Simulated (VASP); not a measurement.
# BAu4 in VASP: relaxation of the atoms with PBEsol

Aim: the relaxation of the atoms of BAu4 with PBEsol.

Program: VASP 6.6.1. These are calculated values, not measurements. Logs are shortened: lines on timing, memory, paths and dates and some standing lists are left out, and cuts for length are marked.

### 1 The cell of the first run

The cell holds a slab with vacuum, 5 atoms: a = 2.865 Å, b = 2.865 Å, c = 26.186 Å, α = 90.00°, β = 90.00°, γ = 120.00°.

### 2 Relaxation of the atoms, PBEsol

INCAR

```
SYSTEM = BAu4
PREC = Accurate
ENCUT = 520
EDIFF = 1E-6
ISMEAR = 0
SIGMA = 0.1
LREAL = .FALSE.
LASPH = .TRUE.
NELM = 100
ALGO = Normal
ISIF = 2
LWAVE = .FALSE.
LCHARG = .FALSE.
LDIPOL = .TRUE.
IDIPOL = 3
DIPOL = 0.5 0.5 0.502
GGA = PS
IBRION = 2
NSW = 90
EDIFFG = -0.03
KPAR = 4
```

KPOINTS

```
Automatic mesh
0
G
  12 12 1
  0 0 0
```

POSCAR

```
BAu4
1.0
    2.8651901233      0.0000000000      0.0000000000
   -1.4325950616      2.4813274334      0.0000000000
    0.0000000000      0.0000000000     26.1858669935
Au B
4 1
Selective dynamics
Direct
    0.3333333333      0.6666666667      0.3246025806  F F F
    0.6666666667      0.3333333333      0.4160751676  F F F
    0.3333333333      0.6666666667      0.5067374936  T T T
    0.6666666667      0.3333333333      0.5988076074  T T T
    0.1666666667     -0.1666666667      0.6629643528  T T T
```

Potentials or basis: VASP PAW PBE potentials, release 64 (Au, B).

Run with:

```console
$ cat potpaw_PBE.64/Au/POTCAR potpaw_PBE.64/B/POTCAR > POTCAR
$ mpirun -np 4 vasp_std > vasp.out
```

OUTCAR:

```text
SYSTEM = BAu4
   PREC = Accurate
   ENCUT = 520
   EDIFF = 1E-6
   ISMEAR = 0
   LREAL = .FALSE.
   LASPH = .TRUE.
   NELM = 100
   ISIF = 2
   GGA = PS
   IBRION = 2
   NSW = 90
   EDIFFG = -0.03

 ion  position               nearest neighbor table
   1  0.333  0.667  0.325-   2 2.91   2 2.91   2 2.91
   2  0.667  0.333  0.416-   3 2.89   3 2.89   3 2.89   1 2.91   1 2.91   1 2.91
   3  0.333  0.667  0.507-   2 2.89   2 2.89   2 2.89   4 2.92   4 2.92   4 2.92
   4  0.667  0.333  0.599-   5 2.21   5 2.21   3 2.92   3 2.92   3 2.92
   5  0.167  0.833  0.663-   4 2.21   4 2.21

  LATTYP: Found a hexagonal cell.
 ALAT       =     2.8651901233
 C/A-ratio  =     9.1393121806

  Lattice vectors:

 A1 = (   2.8651901233,   0.0000000000,   0.0000000000)
 A2 = (  -1.4325950616,   2.4813274334,   0.0000000000)
 A3 = (   0.0000000000,   0.0000000000,  26.1858669935)

Analysis of symmetry for initial positions (statically):
=====================================================================
 Subroutine PRICEL returns:
 Original cell was already a primitive cell.

 Routine SETGRP: Setting up the symmetry group for a
 hexagonal supercell.

 Subroutine GETGRP returns: Found  2 space group operations
 (whereof  2 operations were pure point group operations)
 out of a pool of 24 trial point group operations.

The static configuration has the point symmetry C_1h.

Analysis of symmetry for dynamics (positions and initial velocities):
=====================================================================
 Subroutine PRICEL returns:
 Original cell was already a primitive cell.

 Routine SETGRP: Setting up the symmetry group for a
 hexagonal supercell.

 Subroutine GETGRP returns: Found  2 space group operations
 (whereof  2 operations were pure point group operations)
 out of a pool of 24 trial point group operations.

The dynamic configuration has the point symmetry C_1h.

Analysis of constrained symmetry for selective dynamics:
=====================================================================
 Subroutine PRICEL returns:
 Original cell was already a primitive cell.

 Routine SETGRP: Setting up the symmetry group for a
 hexagonal supercell.

 Subroutine GETGRP returns: Found  2 space group operations
 (whereof  2 operations were pure point group operations)
 out of a pool of 24 trial point group operations.

The constrained configuration has the point symmetry C_1h.

 Subroutine INISYM returns: Found  2 space group operations
 (whereof  2 operations are pure point group operations),
 and found     1 'primitive' translations

----------------------------------------------------------------------------------------

                                     Primitive cell

  volume of cell :     186.1678

  direct lattice vectors                    reciprocal lattice vectors
     2.865190123  0.000000000  0.000000000     0.349016979  0.201505047  0.000000000
    -1.432595062  2.481327433  0.000000000     0.000000000  0.403010093  0.000000000
     0.000000000  0.000000000 26.185866993     0.000000000  0.000000000  0.038188539

  length of vectors
     2.865190123  2.865190123 26.185866993     0.403010093  0.403010093  0.038188539

  position of ions in fractional coordinates (direct lattice)
     0.333333333  0.666666667  0.324602581
     0.666666667  0.333333333  0.416075168
     0.333333333  0.666666667  0.506737494
     0.666666667  0.333333333  0.598807607
     0.166666667  0.833333333  0.662964353

  ion indices of the primitive-cell ions
   primitive index   ion index
                 1           1
                 2           2
                 3           3
                 4           4
                 5           5

----------------------------------------------------------------------------------------

 KPOINTS: Automatic mesh

Automatic generation of k-mesh.
 Grid dimensions read from file:
 generate k-points for:   12   12    1

 Generating k-lattice:

  Cartesian coordinates                     Fractional coordinates (reciprocal lattice)
     0.029084748  0.016792087  0.000000000     0.083333333  0.000000000  0.000000000
     0.000000000  0.033584174  0.000000000     0.000000000  0.083333333  0.000000000
     0.000000000  0.000000000  0.038188539     0.000000000  0.000000000  1.000000000

  Length of vectors
     0.033584174  0.033584174  0.038188539

  Shift w.r.t. Gamma in fractional coordinates (k-lattice)
     0.000000000  0.000000000  0.000000000

 Subroutine IBZKPT returns following result:
 ===========================================

 Found     43 irreducible k-points:

 Following reciprocal coordinates:
            Coordinates               Weight
  0.000000  0.000000  0.000000      1.000000
  0.083333  0.000000  0.000000      4.000000
 -0.083333  0.083333  0.000000      2.000000
  0.166667 -0.000000  0.000000      4.000000
 -0.166667  0.166667  0.000000      2.000000
  0.250000  0.000000  0.000000      4.000000
[... 16 lines left out ...]
 -0.083333  0.416667  0.000000      4.000000
 -0.416667  0.333333  0.000000      4.000000
 [... further k-points ...]
   k-points           NKPTS =     43   k-points in BZ     NKDIM =     43   number of bands    NBANDS=     28
   number of dos      NEDOS =    301   number of ions     NIONS =      5
   total plane-waves  NPLWV = 112896
   dimension x,y,z NGX =    24 NGY =   24 NGZ =  196
   dimension x,y,z NGXF=    48 NGYF=   48 NGZF=  392
   ions per type =               4   1
   NGX,Y,Z   is equivalent  to a cutoff of  13.93, 13.93, 12.44 a.u.
   NGXF,Y,Z  is equivalent  to a cutoff of  27.85, 27.85, 24.89 a.u.
 SYSTEM =  BAu4
   PREC   = accura    normal or accurate (medium, high low for compatibility)
   ISTART =      0    job   : 0-new  1-cont  2-samecut
   ICHARG =      2    charge: 1-file 2-atom 10-const
   ISPIN  =      1    spin polarized calculation?
   LNONCOLLINEAR =      F non collinear calculations
   LSORBIT =      F    spin-orbit coupling
   LASPH  =      T    aspherical Exc in radial PAW
   ENCUT  =  520.0 eV  38.22 Ry    6.18 a.u.   5.33  5.33 48.69*2*pi/ulx,y,z
   NELM   =    100;   NELMIN=  2; NELMDL= -5     # of ELM steps
   EDIFF  = 0.1E-05   stopping-criterion for ELM
   LREAL  =      F    real-space projection
   EDIFFG = -.3E-01   stopping-criterion for IOM
   NSW    =     90    number of steps for IOM
   IBRION =      2    ionic relax: 0-MD 1-quasi-New 2-CG
   NFREE  =      1    steps in history (QN), initial steepest desc. (CG)
   ISIF   =      2    stress and relaxation
   ISYM   =      2    0-nonsym 1-usesym 2-fastsym
   POTIM  = 0.5000    time-step for ionic-motion
   TEBEG  =    0.0;   TEEND  =   0.0 temperature during run
   PSTRESS=    0.0 pullay stress
   NELECT =      47.0000    total number of electrons
   NUPDOWN=      -1.0000    fix difference up-down
   EMIN   =  10.00;   EMAX   =-10.00  energy-range for DOS
   EFERMI =   0.00;   METHOD = LEGACY
   ISMEAR =     0;   SIGMA  =   0.10  broadening in eV -4-tet -1-fermi 0-gaus
   EFERMI_NEDOS =   21; number of points for ismear=-14 and -15
   IALGO  =     38    algorithm
   IMIX   =      4    mixing-type and parameters
     AMIX     =   0.40;   BMIX     =  1.00
     AMIX_MAG =   1.60;   BMIX_MAG =  1.00
  volume/ion in A,a.u.               =      37.23       251.26
  Fermi-wavevector in a.u.,A,eV,Ry     =   1.034680  1.955261 14.565883  1.070562
  Thomas-Fermi vector in A             =   2.168987
   LORBIT       =      0    0 simple, 1 ext, 2 COOP (PROOUT), +10 PAW based schemes
   GGA     = PS    functional components
   LHFCALC =     F    Hartree Fock is set to
   AEXX    =    0.0000 exact exchange contribution
   IVDW    =     0    specifies the selected vdW correction
   LEPSILON=     F    determine dielectric tensor
   LRPA    =     F    only Hartree local field effects (RPA)
 conjugate gradient relaxation of ions
 non-spin polarized calculation
 Gauss-broadening in eV      SIGMA  =   0.10
  energy-cutoff  :      520.00
  volume of cell :      186.17
 maximum number of plane-waves:      5043
 NGX is ok and might be reduce to    24
   NGX = 11   NGY = 11   NGZ = 97

--------------------------------------- Ionic step        1  -------------------------------------------

 number of electron      47.0000004 magnetization

 Free energy of the ion-electron system (eV)
  ---------------------------------------------------
  ext. energy  EPLUGINS =         0.00000000
  ---------------------------------------------------
  free energy    TOTEN  =       -18.77000075 eV

  energy without entropy =      -18.75345085  energy(sigma->0) =      -18.76172580

------------------------ aborting loop because EDIFF is reached ----------------------------------------

  FORCE on cell =-STRESS in cart. coord.  units (eV):
  Direction    XX          YY          ZZ          XY          YZ          ZX
  --------------------------------------------------------------------------------------
  -------------------------------------------------------------------------------------
  Total       -0.8503127     -0.6250114      0.0661336      0.1951166     -0.0181463      0.0314304
  in kB       -7.3178711     -5.3789071      0.5691518      1.6791921     -0.1561687      0.2704930
  external PRESSURE =      -4.0425421 kB  Pullay stress =       0.0000000 kB
[... 98 lines left out ...]
  FREE ENERGIE OF THE ION-ELECTRON SYSTEM (eV)
  ---------------------------------------------------
  free  energy   TOTEN  =       -18.7782747653 eV

  energy  without entropy=      -18.7617325416  energy(sigma->0) =      -18.77000365

 dipolmoment           0.000000      0.000000     -0.001907 electrons x Angstroem

 vacuum level on the upper side and lower side of the slab       (xc-potential included)        -0.012        -0.231

[... ionic steps 4 to 76 ...]

--------------------------------------- Ionic step       77  -------------------------------------------

 number of electron      47.0000003 magnetization

------------------------ aborting loop because EDIFF is reached ----------------------------------------

  FORCE on cell =-STRESS in cart. coord.  units (eV):
  Direction    XX          YY          ZZ          XY          YZ          ZX
  --------------------------------------------------------------------------------------
  -------------------------------------------------------------------------------------
  Total        2.1032474      2.1031517      0.0887289     -0.0000828      0.0185964     -0.0322100
  in kB       18.1007453     18.0999223      0.7636094     -0.0007127      0.1600424     -0.2772020
  external PRESSURE =      12.3214257 kB  Pullay stress =       0.0000000 kB
[... 63 lines left out ...]
  energy  without entropy=      -19.0219087211  energy(sigma->0) =      -19.03136890

--------------------------------------- Ionic step       79  -------------------------------------------

 number of electron      47.0000002 magnetization

 dipolmoment           0.000000      0.000000      0.011932 electrons x Angstroem

 Free energy of the ion-electron system (eV)
  ---------------------------------------------------
  ext. energy  EPLUGINS =         0.00000000
  ---------------------------------------------------
  free energy    TOTEN  =       -19.04132988 eV

  energy without entropy =      -19.02269916  energy(sigma->0) =      -19.03201452

 E-fermi :   0.5862     XC(G=0):  -5.8326

 val. band max:        0.5601046396   @ k =   0.5000   0.0000   0.0000
 cond. band min:       0.5972536755   @ k =   0.5000   0.5000   0.0000
 fundamental gap:      0.0371490359
 Fermi energy:         0.5862198735

 k-point     1 :       0.0000    0.0000    0.0000
  band No.  band energies     occupation
      1     -11.4364      2.00000
      2      -8.7781      2.00000
      3      -7.5226      2.00000
      4      -6.9797      2.00000
      5      -6.7028      2.00000
      6      -5.9670      2.00000
[... 733 lines left out ...]
     27       4.1872      0.00000
     28       5.2404      0.00000

 [... further k-points ...]

------------------------ aborting loop because EDIFF is reached ----------------------------------------

 vacuum level on the upper side and lower side of the slab       (xc-potential included)         0.141        -0.156

  FORCE on cell =-STRESS in cart. coord.  units (eV):
  Direction    XX          YY          ZZ          XY          YZ          ZX
  --------------------------------------------------------------------------------------
  -------------------------------------------------------------------------------------
  Total        2.2412380      2.2475470      0.1657324      0.0054638      0.0203235     -0.0352014
  in kB       19.2883054     19.3426012      1.4263091      0.0470216      0.1749057     -0.3029465
  external PRESSURE =      13.3524052 kB  Pullay stress =       0.0000000 kB

 VOLUME and BASIS-vectors are now :
 -----------------------------------------------------------------------------
  energy-cutoff  :      520.00
  volume of cell :      186.17
      direct lattice vectors                 reciprocal lattice vectors
     2.865190123  0.000000000  0.000000000     0.349016979  0.201505047  0.000000000
    -1.432595062  2.481327433  0.000000000     0.000000000  0.403010093  0.000000000
     0.000000000  0.000000000 26.185866993     0.000000000  0.000000000  0.038188539
[... 11 lines left out ...]
  FREE ENERGIE OF THE ION-ELECTRON SYSTEM (eV)
  ---------------------------------------------------
  free  energy   TOTEN  =       -19.0413298793 eV

  energy  without entropy=      -19.0226991628  energy(sigma->0) =      -19.03201452

 reached required accuracy - stopping structural energy minimisation

 vacuum level on the upper side and lower side of the slab         6.136         5.832
```

It took 46 min on 4 MPI ranks of Intel Xeon Platinum 8259CL at 2.50GHz (Skylake/Cascade Lake), shared host; peak memory 0.47 GiB.

Results:

```
Free energy               : -19.0413 eV
Energy gained by relaxing : 54.3 meV/atom
Ionic steps               : 79
Band gap on the k mesh    : zero (an odd number of electrons rules out a gap without spin polarisation)
```

Step by step:
| step | energy change (eV) | largest force on free atoms (eV/Å) | pressure (GPa) |
| --- | --- | --- | --- |
| 1 | 0.0000 | 0.3504 | -0.40 |
| 3 | -0.0083 | 0.0847 | -0.13 |
| 5 | -0.0088 | 0.0535 | -0.10 |
| 7 | -0.0098 | 0.0584 | -0.09 |
| 9 | -0.0169 | 0.1645 | -0.26 |
| 11 | -0.0486 | 0.8772 | -1.09 |
| 13 | -0.0488 | 0.9208 | -1.13 |
| 15 | -0.0488 | 0.9232 | -1.14 |
| 17 | -0.0492 | 0.9359 | -1.15 |
| 19 | -0.0502 | 0.9847 | -1.21 |
| 21 | -0.0518 | 1.0476 | -1.27 |
| 23 | -0.0602 | 1.0394 | -1.30 |
| 25 | -0.0926 | 0.9997 | -1.35 |
| 27 | -0.0837 | 0.7932 | -0.79 |
| 29 | -0.1348 | 0.7666 | -1.25 |
| 31 | -0.1847 | 0.5588 | -0.95 |
| 33 | -0.2158 | 0.2473 | -0.32 |
| 35 | -0.2233 | 0.1154 | -0.06 |
| 37 | -0.2247 | 0.1868 | 0.11 |
| 39 | -0.2327 | 0.1748 | 0.20 |
| 41 | -0.2337 | 0.2433 | 0.26 |
| 43 | -0.2404 | 0.2198 | 0.47 |
| 45 | -0.2512 | 0.2273 | 1.51 |
| 47 | -0.2546 | 0.0948 | 1.30 |
| 49 | -0.2552 | 0.0472 | 1.33 |
| 51 | -0.2565 | 0.1142 | 1.21 |
| 53 | -0.2568 | 0.1395 | 1.19 |
| 55 | -0.2584 | 0.1125 | 1.18 |
| 57 | -0.2614 | 0.0624 | 1.19 |
| 59 | -0.2622 | 0.0824 | 1.23 |
| 61 | -0.2630 | 0.0769 | 1.19 |
| 63 | -0.2652 | 0.0853 | 1.07 |
| 65 | -0.2656 | 0.1118 | 0.99 |
| 67 | -0.2673 | 0.0493 | 1.02 |
| 69 | -0.2676 | 0.0547 | 1.06 |
| 71 | -0.2683 | 0.0393 | 1.12 |
| 73 | -0.2686 | 0.0517 | 1.16 |
| 75 | -0.2704 | 0.0727 | 1.21 |
| 77 | -0.2705 | 0.0961 | 1.23 |
| 79 | -0.2713 | 0.0249 | 1.34 |

Final structure:
```
Au B
1.0
     2.86519    0.00000    0.00000
    -1.43260    2.48133    0.00000
     0.00000    0.00000   26.18587
Au B
4 1
Direct
  0.33333 0.66667 0.32460
  0.66667 0.33333 0.41608
  0.33996 0.66004 0.50663
  0.67713 0.32287 0.59952
  0.00998 0.99002 0.65192
```

Caveat: the PAW data sets were made with another functional, which shifts forces and pressure a little; spin-orbit coupling is left out, which moves the levels of the heavy elements.

The gap in the log of VASP goes by the Fermi energy; the results here count the filled bands.